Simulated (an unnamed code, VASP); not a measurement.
# ZnS: VASP beside the unnamed code, part 3 of 3

Aim: how closely do two programs agree when they are given the same cell, functional and k mesh? The cell is taken from a series of runs on this material, whose earlier steps may have relaxed, scaled, displaced or heated it; both programs get it as it stands.

VASP 6.6.1 and the unnamed code.

So far: Starting point; the unnamed code: zone-centre phonons, PBE, pair 1; VASP: zone-centre phonons, PBE, pair 1; Comparison.

**5. VASP: zone-centre phonons, PBE, pair 2**

Level of this step: PBE; plane waves and PAW (S, Zn) (VASP).

Second derivatives magnify differences that forces hide, and they need a tight electronic threshold. The cell compared in this pair holds 39.21 Å³, against 38.65 Å³ for the pair before.

INCAR reads:

```
SYSTEM = ZnS
PREC = Accurate
ENCUT = 500
EDIFF = 1E-08
NELM = 120
ISMEAR = 0
SIGMA = 0.01
LREAL = .FALSE.
ALGO = Normal
GGA = PE
NBANDS = 15
LORBIT = 11
LWAVE = .FALSE.
LCHARG = .FALSE.
ISIF = 2
IBRION = 8
LEPSILON = .TRUE.
LASPH = .TRUE.
GGA_COMPAT = .FALSE.
EFERMI = MIDGAP
KPAR = 2
```

POSCAR reads:

```
ZnS
1.0
    0.0585211206      2.7259153619      2.7259153619
    2.7259153619      0.0585211206      2.7259153619
    2.7259153619      2.7259153619      0.0585211206
S Zn
1 1
Direct
    0.9980762425      0.9980762425      0.9980762425
    0.7519237575      0.7519237575      0.7519237575
```

KPOINTS reads:

```
Automatic mesh
0
Gamma
12 12 12
0 0 0
```

PAW data sets: S and Zn (PBE family, release 64).

Command:

```bash
$ mpirun -np 2 vasp_std
```

Numbers of over 12 decimals in the logs are rounded to 6 here.

The program printed:

```text
[... set-up lines as in an earlier step ...]
 entering main loop
       N       E                     dE             d eps       ncg     rms          rms(c)
DAV:   1     0.804997414451E+02    0.80500E+02   -0.83990E+03  5670   0.138E+03
DAV:   2    -0.209466412298E+01   -0.82594E+02   -0.77319E+02  6391   0.261E+02
DAV:   3    -0.721237019439E+01   -0.51177E+01   -0.50914E+01  7070   0.621E+01
DAV:   4    -0.726472884107E+01   -0.52359E-01   -0.52341E-01  6895   0.659E+00
[...]
DAV:  12    -0.683592162348E+01   -0.69100E-06   -0.36230E-06  7438   0.221E-02    0.359E-03
DAV:  13    -0.683592170405E+01   -0.80568E-07   -0.64984E-07  6616   0.888E-03    0.218E-03
DAV:  14    -0.683592169750E+01    0.65456E-08   -0.86134E-08  6972   0.264E-03
   1 F= -.68359217E+01 E0= -.68359217E+01  d E =0.000000E+00
 Linear response reoptimize wavefunctions to high precision
DAV:   1    -0.683592170443E+01   -0.69253E-08   -0.52227E-09  7161   0.170E-03
DAV:   2    -0.683592170449E+01   -0.65484E-10   -0.59587E-10  4305   0.213E-04
 Linear response G [H, r] |phi>, progress :
  Direction:   1
[...]
RMM:  13    -0.105741764660E+00   -0.85874E-08   -0.21542E-09 21934   0.387E-06    0.283E-07
 first order change of Fermi-energy  -0.21799E+00
 force on displaced ion       1 direction 1 :  -5.941   0.081   0.081
 Born effective charge ion    1 direction 1 :  -2.001  -0.029  -0.029
 Linear response progress:
  Degree of freedom:   2/  2
       N       E                     dE             d eps       ncg     rms          rms(c)
RMM:   1    -0.211487624060E+00   -0.21149E+00   -0.75240E-03 20100   0.208E+00
RMM:   2    -0.209615861813E+00    0.18718E-02   -0.28351E-03 22951   0.427E-01    0.114E-01
RMM:   3    -0.209348771916E+00    0.26709E-03   -0.57525E-05 27113   0.622E-02    0.674E-02
RMM:   4    -0.208969925218E+00    0.37885E-03   -0.13551E-05 26519   0.288E-02    0.300E-03
[...]
RMM:  10    -0.208957731573E+00   -0.28763E-07   -0.14501E-09 28658   0.202E-05    0.383E-06
RMM:  11    -0.208957757074E+00   -0.25502E-07    0.22832E-10 28024   0.114E-05    0.818E-07
RMM:  12    -0.208957756334E+00    0.74000E-09   -0.41280E-10 19818   0.443E-06    0.380E-07
 first order change of Fermi-energy   0.21856E+00
 force on displaced ion       2 direction 1 :  -5.995   0.086   0.086
 Born effective charge ion    2 direction 1 :   2.000   0.029   0.029
 Born effective charges drift removed
 Linear response finished
```

OUTCAR, selected parts (step 5):

```text
  Total        0.5467429      0.5467429      0.5467429     -0.2532220     -0.2532220     -0.2532220
  in kB       22.3429230     22.3429230     22.3429230    -10.3480459    -10.3480459    -10.3480459
  external PRESSURE =      22.3429230 kB  Pullay stress =       0.0000000 kB

 POSITION                                       TOTAL-FORCE (eV/Angst)
 -----------------------------------------------------------------------------------
      5.49975      5.49975      5.49975        -0.000842     -0.000842     -0.000842
      4.14336      4.14336      4.14336         0.000842      0.000842      0.000842
 -----------------------------------------------------------------------------------
    total drift:                                0.000622      0.000622      0.000623

 MACROSCOPIC STATIC DIELECTRIC TENSOR (including local field effects in DFT)
 ------------------------------------------------------
           5.921961     0.062820     0.062820
           0.062820     5.921961     0.062820
           0.062820     0.062820     5.921961
 ------------------------------------------------------

 MACROSCOPIC STATIC DIELECTRIC TENSOR IONIC CONTRIBUTION
 ------------------------------------------------------
           3.100132     0.135415     0.135415
           0.135415     3.100132     0.135415
           0.135415     0.135415     3.100132
 ------------------------------------------------------

[... 1 part as in an earlier step ...]

[... 1 further part left out ...]
```

**6. The unnamed code: zone-centre phonons, PBE, pair 2**

The same cell, functional and mesh now go to the unnamed code, which takes its cutoff from its data sets.

The cell is taken from a series of runs on this material, whose earlier steps may have relaxed, scaled, displaced or heated it; both programs get it as it stands.

input.yaml reads:

```yaml
crystal:
  lattice:
    - [0.0585211206, 2.7259153619, 2.7259153619]
    - [2.7259153619, 0.0585211206, 2.7259153619]
    - [2.7259153619, 2.7259153619, 0.0585211206]
  atoms:
    - { symbol: S, position: [-0.0019237575, -0.0019237575, -0.0019237575] }
    - { symbol: Zn, position: [0.7519237575, 0.7519237575, 0.7519237575] }
kpoints:
  mp_grid: { grid: [12, 12, 12] }
hamiltonian:
  xc: pbe
  pseudopotentials: { kind: paw, paw: { folder: soft_1 } }
scf:
  occupations: { method: fixed }
output:
  eigenvalues: true
phonons:
  method: dfpt
  dielectric: true
  rigid_motions: translations
```

Command:

```bash
$ dft run input.yaml --threads 4 --pin off --max-ram 10240MiB --backend cpu --events-out ev --progress --plain --runs-dir out
```

The program printed:

```text
[...]
Crystal: 2 atoms, lattice volume = 39.206 Å³
Basis set: ecut = 420 eV, 749 PW (Γ), exchange–correlation on 54×54×54 points (8 copies of the dense FFT grid, shifted against one another)
Bands: 13, of which v1, the nominal top of the filled ones, is band 9 counted from 1 (8 counted from 0)
Symmetry: 6 space group operations
k-points: 476 of 1728 (irreducible under 2 space group operations, time reversal used)
[...]
optical modes at Γ + LO–TO along q̂ = [1.0000, 0.0000, 0.0000]:
      ω (cm⁻¹)  modes    IR ((D/Å)²/amu)
[...]
optical modes at Γ + LO–TO along q̂ = [0.0000, 1.0000, 0.0000]:
      ω (cm⁻¹)  modes    IR ((D/Å)²/amu)
[...]
336.43      1             4.2091
  optical modes at Γ + LO–TO along q̂ = [0.0000, 0.0000, 1.0000]:
      ω (cm⁻¹)  modes    IR ((D/Å)²/amu)
        271.14      1             4.3401
        274.88      1             4.0954
        336.43      1             4.2091
[key lines of the parts left out:]
SCF converged after 9 iterations
Free energy (F): -4222.720860 eV
Fermi energy:    5.913421 eV
```

Wall time 49 s (4 threads of Arm Neoverse V1, shared host); peak memory 1.1 GiB.

**7. Side by side**

The two programs side by side:

```
                                     quantity  unnamed  VASP  difference
                                        ε∞ xx    5.93   5.92     +0.17 %
                                        ε∞ yy    5.93   5.92     +0.17 %
                                        ε∞ zz    5.93   5.92     +0.17 %
 Born charge of S1 (mean of the diagonal) (e)   -1.98  -2.00       +0.02
Born charge of Zn2 (mean of the diagonal) (e)    1.98   2.00       -0.02
                        optical mode 1 (cm⁻¹)   269.2  270.6     -0.50 %
                   optical mode 2 to 3 (cm⁻¹)   274.9  276.3     -0.52 %
```

Modes are paired by rising frequency, not by their patterns, so a pair may set unlike modes beside each other; they are those without the splitting of longitudinal modes.

**8. Results**

```
r.m.s. difference of the optical zone-centre modes, each program's sorted by frequency (zone-centre phonons, PBE, pair 1) : 1.2 cm⁻¹
difference in optical mode 1 (zone-centre phonons, PBE, pair 1)                                                           : -0.5 %
r.m.s. difference of the optical zone-centre modes, each program's sorted by frequency (zone-centre phonons, PBE, pair 2) : 1.4 cm⁻¹
difference in optical mode 2 to 3 (zone-centre phonons, PBE, pair 2)                                                      : -0.5 %
```

The r.m.s. difference of the optical zone-centre modes, each program's sorted by frequency is 1.2 cm⁻¹ (zone-centre phonons, PBE, pair 1). Among the rows given in per cent, the largest difference of the zone-centre phonons, PBE, pair 1 pair is in optical mode 1, -0.5 %. Among the rows given in per cent, the largest difference of the zone-centre phonons, PBE, pair 2 pair is in optical mode 2 to 3, -0.5 %. Such differences can come from data sets, numerical settings and the points named under the comparisons, not from the functional's error against experiment.

[Lines on the potential files, build, host, timing and source positions are cut from VASP's logs without a mark.]

[Logs are printed without paths, hosts, clocks, repeated set-up lines and the standing remarks that a program may print on its own settings, such as how far it seeks lower states.]

[Hosts, paths, dates, database ids (printed as entryN), source tags and the programs' standing remarks are cut or masked in the printed files.]

[VASP runs that did not converge can be left out without a line of their own.]
